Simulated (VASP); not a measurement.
# Rb2PdC2 (P-3m1) in VASP: single point with r2SCAN

Aim: the single point of Rb2PdC2 with r2SCAN.

All numbers are computed with VASP 6.6.1; they aren't measurements. Logs are shortened: lines on timing, memory, paths and dates and some standing lists are left out, and cuts for length are marked.

### 1 The cell of the first run

The structure is trigonal, space group P-3m1 (No. 164). Conventional cell: a = 5.385 Å, b = 5.385 Å, c = 5.269 Å, α = 90.00°, β = 90.00°, γ = 120.00°. Rb (site symmetry 3m) has 6 C at 3.15 to 3.58 Å and 3 Pd at 3.45 Å and 3 Rb at 3.86 Å within 4.1 Å. Within 2.7 Å of Pd (site symmetry -3m) lie 2 C at 2.00 Å. C (site symmetry 3m) has 1 C at 1.26 Å within 1.7 Å.

### 2 Single point, r2SCAN

File POSCAR:

```
Rb2PdC2
1.0
    5.3845583747      0.0000000000      0.0000000000
   -2.6922791873      4.6631643406      0.0000000000
    0.0000000000      0.0000000000      5.2694992571
Rb Pd C
2 1 2
Direct
    0.3333333333      0.6666666667      0.2835129489
    0.6666666667      0.3333333333      0.7164870511
    0.0000000000      0.0000000000      0.0000000000
    0.0000000000      0.0000000000      0.3802217236
    0.0000000000      0.0000000000      0.6197782764
```

File INCAR.step1:

```
SYSTEM = Rb2PdC2
  PREC = Accurate
  ENCUT = 770
  ISMEAR = 0
  SIGMA = 0.02
  LREAL = .False.
  LASPH = .True.
  NELM = 120
  NBANDS = 30
  GGA = PE
  ALGO = Normal
  EDIFF = 1E-5
  LWAVE = .True.
  LCHARG = .False.
  GGA_COMPAT = .False.
```

File INCAR.step2:

```
SYSTEM = Rb2PdC2
  PREC = Accurate
  ENCUT = 770
  EDIFF = 1E-6
  ISMEAR = 0
  SIGMA = 0.02
  LREAL = .False.
  LASPH = .True.
  NELM = 120
  ALGO = Normal
  ISIF = 2
  LWAVE = .False.
  LCHARG = .True.
  METAGGA = R2SCAN
  LMIXTAU = .True.
  LELF = .True.
  LVHAR = .True.
  NBANDS = 30
  ISTART = 1
  GGA_COMPAT = .False.
```

File KPOINTS:

```
Automatic mesh
0
Gamma
  6 6 6
  0 0 0
```

Potentials or basis: VASP PAW PBE potentials, release 64 (Rb_sv, Pd_sv_GW, C).

On the command line:

```bash
$ cat potpaw_PBE.64/Rb_sv/POTCAR potpaw_PBE.64/Pd_sv_GW/POTCAR potpaw_PBE.64/C/POTCAR > POTCAR
$ cp INCAR.step1 INCAR
$ mpirun -np 1 vasp_std > vasp.out
$ cp INCAR.step2 INCAR
$ mpirun -np 1 vasp_std > vasp.out
```

OUTCAR:

```text
SYSTEM = Rb2PdC2
   PREC = Accurate
   ENCUT = 770
   EDIFF = 1E-6
   ISMEAR = 0
   LREAL = .False.
   LASPH = .True.
   NELM = 120
   ISIF = 2
   METAGGA = R2SCAN
   ISTART = 1

 ion  position               nearest neighbor table
   1  0.333  0.667  0.284-   4 3.15   4 3.15   4 3.15   3 3.45   3 3.45   3 3.45   5 3.58   5 3.58
                             5 3.58   2 3.86   2 3.86   2 3.86   2 4.31   2 4.31   2 4.31
   2  0.667  0.333  0.716-   5 3.15   5 3.15   5 3.15   3 3.45   3 3.45   3 3.45   4 3.58   4 3.58
                             4 3.58   1 3.86   1 3.86   1 3.86   1 4.31   1 4.31   1 4.31
   3  0.000  0.000  0.000-   4 2.00   5 2.00   1 3.45   2 3.45   1 3.45   2 3.45   2 3.45   1 3.45

   4  0.000  0.000  0.380-   5 1.26   3 2.00   1 3.15   1 3.15   1 3.15   2 3.58   2 3.58   2 3.58

   5  0.000  0.000  0.620-   4 1.26   3 2.00   2 3.15   2 3.15   2 3.15   1 3.58   1 3.58   1 3.58

  LATTYP: Found a hexagonal cell.
 ALAT       =     5.3845583747
 C/A-ratio  =     0.9786316519

  Lattice vectors:

 A1 = (   5.3845583747,   0.0000000000,   0.0000000000)
 A2 = (  -2.6922791873,   4.6631643406,   0.0000000000)
 A3 = (   0.0000000000,   0.0000000000,   5.2694992571)

Analysis of symmetry for initial positions (statically):
=====================================================================
 Subroutine PRICEL returns:
 Original cell was already a primitive cell.

 Routine SETGRP: Setting up the symmetry group for a
 hexagonal supercell.

 Subroutine GETGRP returns: Found 12 space group operations
 (whereof 12 operations were pure point group operations)
 out of a pool of 24 trial point group operations.

The static configuration has the point symmetry D_3d.

Analysis of symmetry for dynamics (positions and initial velocities):
=====================================================================
 Subroutine PRICEL returns:
 Original cell was already a primitive cell.

 Routine SETGRP: Setting up the symmetry group for a
 hexagonal supercell.

 Subroutine GETGRP returns: Found 12 space group operations
 (whereof 12 operations were pure point group operations)
 out of a pool of 24 trial point group operations.

The dynamic configuration has the point symmetry D_3d.

 Subroutine INISYM returns: Found 12 space group operations
 (whereof 12 operations are pure point group operations),
 and found     1 'primitive' translations

----------------------------------------------------------------------------------------

                                     Primitive cell

  volume of cell :     132.3123

  direct lattice vectors                    reciprocal lattice vectors
     5.384558375  0.000000000  0.000000000     0.185716252  0.107223328  0.000000000
    -2.692279187  4.663164341  0.000000000     0.000000000  0.214446656  0.000000000
     0.000000000  0.000000000  5.269499257     0.000000000  0.000000000  0.189771352

  length of vectors
     5.384558375  5.384558375  5.269499257     0.214446656  0.214446656  0.189771352

  position of ions in fractional coordinates (direct lattice)
     0.333333333  0.666666667  0.283512949
     0.666666667  0.333333333  0.716487051
     0.000000000  0.000000000  0.000000000
     0.000000000  0.000000000  0.380221724
     0.000000000  0.000000000  0.619778276

  ion indices of the primitive-cell ions
   primitive index   ion index
                 1           1
                 2           2
                 3           3
                 4           4
                 5           5

----------------------------------------------------------------------------------------

 KPOINTS: Automatic mesh

Automatic generation of k-mesh.
 Grid dimensions read from file:
 generate k-points for:    6    6    6

 Generating k-lattice:

  Cartesian coordinates                     Fractional coordinates (reciprocal lattice)
     0.030952709  0.017870555  0.000000000     0.166666667 -0.000000000  0.000000000
     0.000000000  0.035741109  0.000000000     0.000000000  0.166666667  0.000000000
     0.000000000  0.000000000  0.031628559     0.000000000  0.000000000  0.166666667

  Length of vectors
     0.035741109  0.035741109  0.031628559

  Shift w.r.t. Gamma in fractional coordinates (k-lattice)
     0.000000000  0.000000000  0.000000000

 Subroutine IBZKPT returns following result:
 ===========================================

 Found     34 irreducible k-points:

 Following reciprocal coordinates:
            Coordinates               Weight
  0.000000  0.000000  0.000000      1.000000
  0.166667 -0.000000  0.000000      6.000000
  0.333333  0.000000  0.000000      6.000000
  0.500000  0.000000  0.000000      3.000000
  0.166667  0.166667  0.000000      6.000000
  0.333333  0.166667  0.000000     12.000000
[... 16 lines left out ...]
  0.500000  0.000000  0.333333      6.000000
  0.166667  0.166667  0.333333     12.000000
 [... further k-points ...]
   k-points           NKPTS =     34   k-points in BZ     NKDIM =     34   number of bands    NBANDS=     30
   number of dos      NEDOS =    301   number of ions     NIONS =      5
   total plane-waves  NPLWV = 120000
   dimension x,y,z NGX =    50 NGY =   50 NGZ =   48
   dimension x,y,z NGXF=   100 NGYF=  100 NGZF=   96
   ions per type =               2   1   2
   NGX,Y,Z   is equivalent  to a cutoff of  15.44, 15.44, 15.14 a.u.
   NGXF,Y,Z  is equivalent  to a cutoff of  30.87, 30.87, 30.29 a.u.
 SYSTEM =  Rb2PdC2
   PREC   = accura    normal or accurate (medium, high low for compatibility)
   ISTART =      1    job   : 0-new  1-cont  2-samecut
   ICHARG =      0    charge: 1-file 2-atom 10-const
   ISPIN  =      1    spin polarized calculation?
   LNONCOLLINEAR =      F non collinear calculations
   LSORBIT =      F    spin-orbit coupling
   LASPH  =      T    aspherical Exc in radial PAW
   ENCUT  =  770.0 eV  56.59 Ry    7.52 a.u.  12.18 12.18 11.92*2*pi/ulx,y,z
   NELM   =    120;   NELMIN=  2; NELMDL=  0     # of ELM steps
   EDIFF  = 0.1E-05   stopping-criterion for ELM
   LREAL  =      F    real-space projection
   EDIFFG = 0.1E-04   stopping-criterion for IOM
   NSW    =      0    number of steps for IOM
   IBRION =     -1    ionic relax: 0-MD 1-quasi-New 2-CG
   NFREE  =      0    steps in history (QN), initial steepest desc. (CG)
   ISIF   =      2    stress and relaxation
   ISYM   =      2    0-nonsym 1-usesym 2-fastsym
   POTIM  = 0.5000    time-step for ionic-motion
   TEBEG  =    0.0;   TEEND  =   0.0 temperature during run
   PSTRESS=    0.0 pullay stress
   NELECT =      44.0000    total number of electrons
   NUPDOWN=      -1.0000    fix difference up-down
   EMIN   =  10.00;   EMAX   =-10.00  energy-range for DOS
   EFERMI =   0.00;   METHOD = LEGACY
   ISMEAR =     0;   SIGMA  =   0.02  broadening in eV -4-tet -1-fermi 0-gaus
   EFERMI_NEDOS =   21; number of points for ismear=-14 and -15
   IALGO  =     38    algorithm
   IMIX   =      4    mixing-type and parameters
     AMIX     =   0.40;   BMIX     =  1.00
     AMIX_MAG =   1.60;   BMIX_MAG =  1.00
  volume/ion in A,a.u.               =      26.46       178.58
  Fermi-wavevector in a.u.,A,eV,Ry     =   1.134207  2.143341 17.502883  1.286426
  Thomas-Fermi vector in A             =   2.270911
   LORBIT       =      0    0 simple, 1 ext, 2 COOP (PROOUT), +10 PAW based schemes
   METAGGA = R2SCAN    functional components
   LHFCALC =     F    Hartree Fock is set to
   AEXX    =    0.0000 exact exchange contribution
   IVDW    =     0    specifies the selected vdW correction
   LEPSILON=     F    determine dielectric tensor
   LRPA    =     F    only Hartree local field effects (RPA)
 non-spin polarized calculation
 Gauss-broadening in eV      SIGMA  =   0.02
  energy-cutoff  :      770.00
  volume of cell :      132.31
 maximum number of plane-waves:      6438
 NGX is ok and might be reduce to    50
   NGX = 25   NGY = 25   NGZ = 23

 number of electron      43.9999997 magnetization

 Free energy of the ion-electron system (eV)
  ---------------------------------------------------
  ext. energy  EPLUGINS =         0.00000000
  ---------------------------------------------------
  free energy    TOTEN  =       -69.44048812 eV

  energy without entropy =      -69.44048812  energy(sigma->0) =      -69.44048812

 E-fermi :   1.1863     XC(G=0):  -8.6151

 val. band max:        1.0759966340   @ k =   0.5000   0.0000   0.5000
 cond. band min:       2.8024827195   @ k =   0.5000   0.0000   0.5000
 fundamental gap:      1.7264860856
 Fermi energy:         1.1863301413

 k-point     1 :       0.0000    0.0000    0.0000
  band No.  band energies     occupation
      1     -84.3482      2.00000
      2     -49.5347      2.00000
      3     -49.1246      2.00000
      4     -49.1246      2.00000
      5     -26.8766      2.00000
      6     -26.7963      2.00000
[... 22 lines left out ...]
     29       7.5180      0.00000
     30       7.5180      0.00000

 k-point     2 :       0.1667   -0.0000    0.0000
  band No.  band energies     occupation
      1     -84.3482      2.00000
      2     -49.5347      2.00000
      3     -49.1246      2.00000
      4     -49.1246      2.00000
      5     -26.8714      2.00000
      6     -26.8007      2.00000
[... 22 lines left out ...]
     29       7.6111      0.00000
     30       8.0977      0.00000

 k-point     3 :       0.3333    0.0000    0.0000
  band No.  band energies     occupation
      1     -84.3482      2.00000
      2     -49.5347      2.00000
      3     -49.1247      2.00000
      4     -49.1246      2.00000
      5     -26.8583      2.00000
      6     -26.8123      2.00000
[... 22 lines left out ...]
     29       7.6690      0.00000
     30       8.0796      0.00000

 k-point     4 :       0.5000    0.0000    0.0000
  band No.  band energies     occupation
      1     -84.3482      2.00000
      2     -49.5347      2.00000
      3     -49.1247      2.00000
      4     -49.1246      2.00000
      5     -26.8479      2.00000
      6     -26.8218      2.00000
[... 616 lines left out ...]
     29       7.4645      0.00000
     30       7.5638      0.00000

 k-point    23 :       0.5000    0.0000    0.3333
  band No.  band energies     occupation
      1     -84.3482      2.00000
      2     -49.5347      2.00000
      3     -49.1247      2.00000
      4     -49.1246      2.00000
      5     -26.8437      2.00000
      6     -26.8249      2.00000
[... 22 lines left out ...]
     29       7.5323      0.00000
     30       7.5927      0.00000

 k-point    24 :       0.1667    0.1667    0.3333
  band No.  band energies     occupation
      1     -84.3482      2.00000
      2     -49.5347      2.00000
      3     -49.1246      2.00000
      4     -49.1246      2.00000
      5     -26.8538      2.00000
      6     -26.8161      2.00000
[... 22 lines left out ...]
     29       7.3442      0.00000
     30       7.7716      0.00000

 [... further k-points ...]

------------------------ aborting loop because EDIFF is reached ----------------------------------------

  FORCE on cell =-STRESS in cart. coord.  units (eV):
  Direction    XX          YY          ZZ          XY          YZ          ZX
  --------------------------------------------------------------------------------------
  -------------------------------------------------------------------------------------
  Total       -0.0242886     -0.0242886      0.0588549     -0.0000000      0.0000000      0.0000000
  in kB       -0.2941118     -0.2941118      0.7126771     -0.0000000      0.0000000      0.0000000
  external PRESSURE =       0.0414845 kB  Pullay stress =       0.0000000 kB

 VOLUME and BASIS-vectors are now :
 -----------------------------------------------------------------------------
  energy-cutoff  :      770.00
  volume of cell :      132.31
      direct lattice vectors                 reciprocal lattice vectors
     5.384558375  0.000000000  0.000000000     0.185716252  0.107223328  0.000000000
    -2.692279187  4.663164341  0.000000000     0.000000000  0.214446656  0.000000000
     0.000000000  0.000000000  5.269499257     0.000000000  0.000000000  0.189771352

 POSITION                                       TOTAL-FORCE (eV/Angst)
 -----------------------------------------------------------------------------------
     -0.00000      3.10878      1.49397        -0.000000     -0.000000     -0.000202
      2.69228      1.55439      3.77553         0.000000      0.000000      0.000202
      0.00000      0.00000      0.00000        -0.000000      0.000000      0.000000
      0.00000      0.00000      2.00358        -0.000000      0.000000     -0.158123
      0.00000      0.00000      3.26592        -0.000000     -0.000000      0.158123
 -----------------------------------------------------------------------------------
    total drift:                                0.000000     -0.000000      0.000000

  FREE ENERGIE OF THE ION-ELECTRON SYSTEM (eV)
  ---------------------------------------------------
  free  energy   TOTEN  =       -69.4404881183 eV

  energy  without entropy=      -69.4404881183  energy(sigma->0) =      -69.44048812
```

Run time: 14 min. Hardware: 1 thread of Intel Xeon Platinum 8259CL at 2.50GHz (Skylake/Cascade Lake), shared host; peak memory 0.58 GiB.

Results:

* Free energy: -69.4405 eV
* Pressure: 0.0 GPa
* Largest force: 0.158 eV/Å
* Band gap on the k mesh: 1.73 eV

Forces in eV/Å, atoms in the order of the input:
```
Rb   0.000  0.000  0.000
Rb   0.000  0.000  0.000
Pd   0.000  0.000  0.000
C    0.000  0.000 -0.158
C    0.000  0.000  0.158
```

Caveat: the PAW data sets were made with another functional, which shifts forces and pressure a little. A k mesh can miss the band edges.
